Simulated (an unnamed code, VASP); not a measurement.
## ZrO2 in two plane-wave programs

Wanted: the spread between two codes on one cell, functional and k mesh. The cell is a member of a volume series, scaled by 1.02 from a relaxed one, so a pressure remains.

Program: the unnamed code. Level of theory: plane waves, with VASP 6.6.1 beside it; zone-centre phonons at LDA. Results are calculated unless marked as measured.

## (1) The starting structure

It takes space group Fm-3m (No. 225, cubic). Conventional cell: a = 5.064 Å, b = 5.064 Å, c = 5.064 Å, α = 90.00°, β = 90.00°, γ = 90.00°. Nearest to Zr lie 8 O at 2.19 Å. O has 4 Zr at 2.19 Å nearest. Farther neighbours and most contacts between anions are not listed.

As a file:

```
Zr O
1.0
     0.00000    2.53212    2.53212
     2.53212    0.00000    2.53212
     2.53212    2.53212    0.00000
Zr O
1 2
Direct
  0.00000 0.00000 0.00000
  0.25000 0.25000 0.25000
  0.75000 0.75000 0.75000
```

## (2) VASP: zone-centre phonons, LDA, volume scaled by 1.02

Second derivatives magnify differences that forces hide, and they need a tight electronic threshold.

Lines of VASP's logs that name or quote its potential files are left out.

Input file INCAR:

```
SYSTEM = ZrO2
PREC = Accurate
ENCUT = 560
EDIFF = 1E-08
NELM = 100
ISMEAR = 0
SIGMA = 0.03
LREAL = .FALSE.
ALGO = Normal
GGA = CA
NBANDS = 18
LASPH = .TRUE.
LORBIT = 11
LWAVE = .FALSE.
LCHARG = .FALSE.
KPAR = 4
IBRION = 8
LEPSILON = .TRUE.
LPEAD = .TRUE.
ISIF = 2
```

Input file POSCAR:

```
ZrO2
1.0
    0.0000000000      2.5321235701      2.5321235701
    2.5321235701      0.0000000000      2.5321235701
    2.5321235701      2.5321235701      0.0000000000
Zr O
1 2
Direct
    0.0000000000      0.0000000000      0.0000000000
    0.2500000000      0.2500000000      0.2500000000
    0.7500000000      0.7500000000      0.7500000000
```

Input file KPOINTS:

```
Automatic mesh
0
Gamma
14 14 14
0 0 0
```

Potentials, in the order of the species: Zr_sv and O (LDA family, release 64).

Started as:

```
mpirun -np 4 vasp_std
```

Numbers of over 12 decimals in the logs are rounded to 6 here.

Log:

```text
[banner, memory and clock lines left out]
running    4 mpi-ranks, on    1 nodes
 distrk:  each k-point on    1 cores,    4 groups
 distr:  one band on    1 cores,    1 groups

 POSCAR found type information on POSCAR ZrO
 POSCAR found :  2 types and       3 ions
 LDA part: xc-table for (Slater(with rela. corr.)+CA(PZ))
 , standard interpolation
 POSCAR, INCAR and KPOINTS ok, starting setup
 FFT: planning ... GRIDC
 FFT: planning ... GRID_SOFT
 FFT: planning ... GRID
 WAVECAR not read
 entering main loop
       N       E                     dE             d eps       ncg     rms          rms(c)
DAV:   1     0.194657827839E+03    0.19466E+03   -0.15087E+04  3744   0.145E+03
DAV:   2    -0.279221036422E+02   -0.22258E+03   -0.21575E+03  4582   0.371E+02
DAV:   3    -0.372322285342E+02   -0.93101E+01   -0.92700E+01  5040   0.742E+01
DAV:   4    -0.375228560583E+02   -0.29063E+00   -0.29041E+00  5122   0.102E+01
DAV:   5    -0.375279444529E+02   -0.50884E-02   -0.50881E-02  4788   0.131E+00    0.253E+01
DAV:   6    -0.315353463472E+02    0.59926E+01   -0.25022E+01  3874   0.410E+01    0.925E+00
DAV:   7    -0.314289462018E+02    0.10640E+00   -0.13786E+00  5072   0.857E+00    0.722E+00
DAV:   8    -0.313632911311E+02    0.65655E-01   -0.23938E-01  3846   0.453E+00    0.920E-01
DAV:   9    -0.313599114164E+02    0.33797E-02   -0.26405E-02  4458   0.122E+00    0.474E-01
DAV:  10    -0.313599313619E+02   -0.19945E-04   -0.40628E-03  3952   0.643E-01    0.225E-01
DAV:  11    -0.313598805180E+02    0.50844E-04   -0.10285E-03  3768   0.310E-01    0.107E-01
DAV:  12    -0.313598332543E+02    0.47264E-04   -0.16819E-04  3914   0.115E-01    0.529E-03
DAV:  13    -0.313598333474E+02   -0.93096E-07   -0.31885E-06  4442   0.171E-02    0.416E-03
DAV:  14    -0.313598332416E+02    0.10582E-06   -0.52153E-07  4824   0.528E-03    0.386E-03
DAV:  15    -0.313598332238E+02    0.17769E-07   -0.55375E-08  4230   0.223E-03    0.553E-04
DAV:  16    -0.313598332233E+02    0.53615E-09   -0.39799E-09  1926   0.503E-04
   1 F= -.31359833E+02 E0= -.31359833E+02  d E =-.889210E-24
 Linear response reoptimize wavefunctions to high precision
DAV:   1    -0.313598332234E+02   -0.75488E-10   -0.30354E-09  3560   0.382E-04
DAV:   2    -0.313598332234E+02    0.59117E-11   -0.98334E-11  1888   0.696E-05
 Linear response to external field (no local field effect), progress :
  Direction:   1
       N       E                     dE             d eps       ncg     rms          rms(c)
RMM:   1    -0.439318316129E+00   -0.43932E+00   -0.18439E+00  4862   0.397E+00
RMM:   2    -0.459673955278E+00   -0.20356E-01   -0.40013E-02  4892   0.896E-01
RMM:   3    -0.463334942646E+00   -0.36610E-02   -0.18930E-02  5492   0.356E-01
RMM:   4    -0.463842665371E+00   -0.50772E-03   -0.32713E-03  5619   0.142E-01
RMM:   5    -0.463939168190E+00   -0.96503E-04   -0.66417E-04  5499   0.579E-02
RMM:   6    -0.463957242461E+00   -0.18074E-04   -0.18919E-04  5325   0.262E-02
RMM:   7    -0.463962016185E+00   -0.47737E-05   -0.22548E-04  5210   0.122E-02
RMM:   8    -0.463963589641E+00   -0.15735E-05   -0.22267E-04  5209   0.615E-03
RMM:   9    -0.463964076718E+00   -0.48708E-06   -0.12932E-04  5184   0.325E-03
RMM:  10    -0.463964286219E+00   -0.20950E-06   -0.82206E-05  5042   0.181E-03
RMM:  11    -0.463964363104E+00   -0.76885E-07   -0.50084E-05  4564   0.100E-03
RMM:  12    -0.463964393757E+00   -0.30654E-07   -0.31510E-05  3882   0.597E-04
RMM:  13    -0.463964406503E+00   -0.12746E-07   -0.20005E-05  3407   0.362E-04
RMM:  14    -0.463964410645E+00   -0.41419E-08   -0.12395E-05  2811   0.235E-04
RMM:  15    -0.463964412521E+00   -0.18755E-08   -0.80076E-06  2304   0.157E-04
RMM:  16    -0.463964412767E+00   -0.24673E-09   -0.49175E-06  1923   0.116E-04
RMM:  17    -0.463964412901E+00   -0.13353E-09   -0.32173E-06  1583   0.890E-05
RMM:  18    -0.463964412744E+00    0.15718E-09   -0.19477E-06  1242   0.733E-05
RMM:  19    -0.463964412689E+00    0.54879E-10   -0.12779E-06   974   0.629E-05
RMM:  20    -0.463964412559E+00    0.12985E-09   -0.76738E-07   881   0.573E-05
RMM:  21    -0.463964412501E+00    0.58122E-10   -0.51005E-07   809   0.534E-05
RMM:  22    -0.463964412440E+00    0.61337E-10   -0.29749E-07   735   0.511E-05
RMM:  23    -0.463964412409E+00    0.30514E-10   -0.19001E-07   666   0.496E-05
RMM:  24    -0.463964412382E+00    0.27230E-10   -0.10144E-07   620   0.488E-05
 change of polarisation eV/A/(eV/A) component  1 :     0.928     0.000    -0.026
 dielectric tensor                  component  1 :     6.171     0.002    -0.146
 Linear response to external field (no local field effect), progress :
  Direction:   2
       N       E                     dE             d eps       ncg     rms          rms(c)
RMM:   1    -0.389447169860E+00   -0.38945E+00   -0.15845E+00  4837   0.387E+00
RMM:   2    -0.405726655578E+00   -0.16279E-01   -0.31513E-02  4842   0.850E-01
RMM:   3    -0.408697717567E+00   -0.29711E-02   -0.15736E-02  5477   0.329E-01
[...]
RMM:   7    -0.452603162896E+00   -0.22118E-03   -0.25336E-04 20070   0.453E-02    0.537E-03
RMM:   8    -0.452558719928E+00    0.44443E-04   -0.19497E-04 20579   0.202E-02    0.399E-03
RMM:   9    -0.452582924173E+00   -0.24204E-04   -0.10512E-04 21243   0.101E-02    0.184E-03
RMM:  10    -0.452599714795E+00   -0.16791E-04   -0.72830E-05 21707   0.494E-03    0.482E-04
[...]
RMM:  13    -0.452594767877E+00   -0.20609E-06   -0.16897E-05 20155   0.660E-04    0.386E-05
RMM:  14    -0.452595130446E+00   -0.36257E-06   -0.10976E-05 19126   0.368E-04    0.175E-05
RMM:  15    -0.452595135909E+00   -0.54628E-08   -0.71259E-06 15230   0.208E-04    0.108E-05
RMM:  16    -0.452595271822E+00   -0.13591E-06   -0.45985E-06 13408   0.130E-04    0.317E-06
 change of polarisation eV/A/(eV/A) component  2 :     0.003     0.868    -0.002
 dielectric tensor                  component  2 :     0.019     5.839    -0.014
 Linear response to external field, progress :
  Direction:   3
       N       E                     dE             d eps       ncg     rms          rms(c)
RMM:   1    -0.432694685548E+00   -0.43269E+00   -0.18249E+00 11108   0.395E+00
RMM:   2    -0.449020905263E+00   -0.16326E-01   -0.34669E-02 11133   0.862E-01    0.965E-01
RMM:   3    -0.441239207835E+00    0.77817E-02   -0.18540E-02 14215   0.798E-01    0.533E-01
RMM:   4    -0.448724402084E+00   -0.74852E-02   -0.98655E-03 17028   0.754E-01    0.118E-01
RMM:   5    -0.451856333731E+00   -0.31319E-02   -0.27542E-03 18279   0.252E-01    0.278E-02
RMM:   6    -0.452374070998E+00   -0.51774E-03   -0.69765E-04 20275   0.103E-01    0.163E-02
RMM:   7    -0.452596223471E+00   -0.22215E-03   -0.27284E-04 20102   0.453E-02    0.541E-03
RMM:   8    -0.452549700682E+00    0.46523E-04   -0.19759E-04 20567   0.202E-02    0.398E-03
RMM:   9    -0.452574346139E+00   -0.24645E-04   -0.11413E-04 21245   0.101E-02    0.183E-03
RMM:  10    -0.452589000817E+00   -0.14655E-04   -0.74741E-05 21836   0.490E-03    0.716E-04
RMM:  11    -0.452594927487E+00   -0.59267E-05   -0.45346E-05 21216   0.242E-03    0.217E-04
RMM:  12    -0.452596153058E+00   -0.12256E-05   -0.29437E-05 21575   0.130E-03    0.276E-05
RMM:  13    -0.452596348004E+00   -0.19495E-06   -0.18717E-05 20159   0.663E-04    0.348E-05
RMM:  14    -0.452596630138E+00   -0.28213E-06   -0.11932E-05 18877   0.364E-04    0.715E-06
 change of polarisation eV/A/(eV/A) component  3 :    -0.001     0.004     0.868
 dielectric tensor                  component  3 :    -0.003     0.024     5.839
 Linear response DOF=           2
 Linear response progress:
  Degree of freedom:   1/  2
       N       E                     dE             d eps       ncg     rms          rms(c)
RMM:   1    -0.709648556894E+00   -0.70965E+00    0.18362E+00 10905   0.121E+01
RMM:   2    -0.667375414008E+00    0.42273E-01   -0.99121E-02 13603   0.219E+00    0.201E-01
RMM:   3    -0.669133070963E+00   -0.17577E-02   -0.30261E-02 16025   0.645E-01    0.758E-02
RMM:   4    -0.670775357007E+00   -0.16423E-02   -0.90480E-03 20607   0.274E-01    0.451E-02
RMM:   5    -0.671094040178E+00   -0.31868E-03   -0.63201E-04 20472   0.960E-02    0.136E-02
RMM:   6    -0.671074415247E+00    0.19625E-04   -0.12480E-04 21192   0.419E-02    0.272E-03
RMM:   7    -0.671057875048E+00    0.16540E-04   -0.27354E-05 21626   0.189E-02    0.167E-03
RMM:   8    -0.671057279882E+00    0.59517E-06   -0.76169E-06 21541   0.926E-03    0.138E-03
RMM:   9    -0.671057730736E+00   -0.45085E-06   -0.79116E-06 21046   0.520E-03    0.445E-04
RMM:  10    -0.671057595426E+00    0.13531E-06   -0.56553E-06 21866   0.300E-03    0.132E-04
RMM:  11    -0.671057296605E+00    0.29882E-06   -0.31286E-06 22958   0.180E-03    0.166E-04
RMM:  12    -0.671057743531E+00   -0.44693E-06   -0.26320E-06 22489   0.111E-03    0.160E-04
RMM:  13    -0.671056214504E+00    0.15290E-05   -0.18594E-06 21631   0.779E-04    0.210E-04
RMM:  14    -0.671058809987E+00   -0.25955E-05   -0.13447E-06 20168   0.662E-04    0.725E-05
[...]
RMM:  22    -0.671061750149E+00   -0.14109E-07   -0.13981E-07 22247   0.609E-05    0.463E-06
RMM:  23    -0.671061794405E+00   -0.44256E-07   -0.82149E-08 19682   0.472E-05    0.459E-06
RMM:  24    -0.671061901215E+00   -0.10681E-06   -0.80296E-08 18786   0.392E-05    0.211E-06
RMM:  25    -0.671061954454E+00   -0.53239E-07   -0.42894E-08 19698   0.306E-05    0.116E-06
RMM:  26    -0.671061981679E+00   -0.27225E-07   -0.44231E-08 17639   0.239E-05    0.101E-06
RMM:  27    -0.671061998127E+00   -0.16449E-07   -0.22006E-08 14699   0.192E-05    0.106E-06
RMM:  28    -0.671062039502E+00   -0.41374E-07   -0.23556E-08 17859   0.165E-05    0.134E-07
RMM:  29    -0.671062054831E+00   -0.15330E-07   -0.11206E-08 13435   0.129E-05    0.543E-08
 first order change of Fermi-energy  -0.42106E-02
 force on displaced ion       1 direction 1 :  -5.168   0.000   0.000
 Born effective charge ion    1 direction 1 :   5.736   0.000   0.000
 Linear response progress:
  Degree of freedom:   2/  2
       N       E                     dE             d eps       ncg     rms          rms(c)
RMM:   1    -0.371297992695E+00   -0.37130E+00    0.16489E-01 34785   0.353E+00
RMM:   2    -0.357825798117E+00    0.13472E-01   -0.11204E-02 28544   0.684E-01    0.205E-01
RMM:   3    -0.359232704712E+00   -0.14069E-02   -0.23021E-03 31091   0.254E-01    0.110E-01
RMM:   4    -0.361034603995E+00   -0.18019E-02   -0.86701E-04 30407   0.174E-01    0.223E-02
RMM:   5    -0.361138029338E+00   -0.10343E-03   -0.32672E-04 36390   0.626E-02    0.642E-03
RMM:   6    -0.361170083462E+00   -0.32054E-04   -0.42655E-05 37792   0.231E-02    0.414E-03
RMM:   7    -0.361152363700E+00    0.17720E-04   -0.87788E-06 36790   0.106E-02    0.119E-03
RMM:   8    -0.361164712494E+00   -0.12349E-04   -0.20521E-06 37753   0.492E-03    0.607E-04
RMM:   9    -0.361169680744E+00   -0.49683E-05   -0.80695E-07 39056   0.243E-03    0.206E-04
RMM:  10    -0.361169037924E+00    0.64282E-06   -0.11091E-06 39821   0.117E-03    0.634E-05
RMM:  11    -0.361168636339E+00    0.40158E-06   -0.27664E-07 40500   0.585E-04    0.401E-05
RMM:  12    -0.361168848563E+00   -0.21222E-06   -0.59870E-07 39508   0.293E-04    0.142E-05
RMM:  13    -0.361168914032E+00   -0.65469E-07    0.65248E-08 41150   0.154E-04    0.782E-06
RMM:  14    -0.361168911336E+00    0.26960E-08   -0.10914E-07 39904   0.819E-05    0.590E-06
RMM:  15    -0.361168923113E+00   -0.11777E-07   -0.51547E-11 39595   0.446E-05    0.319E-06
RMM:  16    -0.361168942006E+00   -0.18894E-07   -0.31147E-08 38157   0.262E-05    0.840E-07
RMM:  17    -0.361168939944E+00    0.20625E-08    0.34262E-09 38288   0.151E-05    0.659E-07
 first order change of Fermi-energy  -0.25930E-02
 force on displaced ion       2 direction 1 : -10.623   0.000   0.000
 Born effective charge ion    2 direction 1 :  -2.868   0.000   0.000
 Born effective charges drift removed
 Linear response finished
```

[end of part 1 of 2]

[Lines on the potential files, build, host, timing and source positions are cut from VASP's logs without a mark.]

[Logs are printed without paths, hosts, clocks, repeated set-up lines and the standing remarks that a program may print on its own settings, such as how far it seeks lower states.]

[Hosts, paths, dates, database ids (printed as entryN), source tags and the programs' standing remarks are cut or masked in the printed files.]
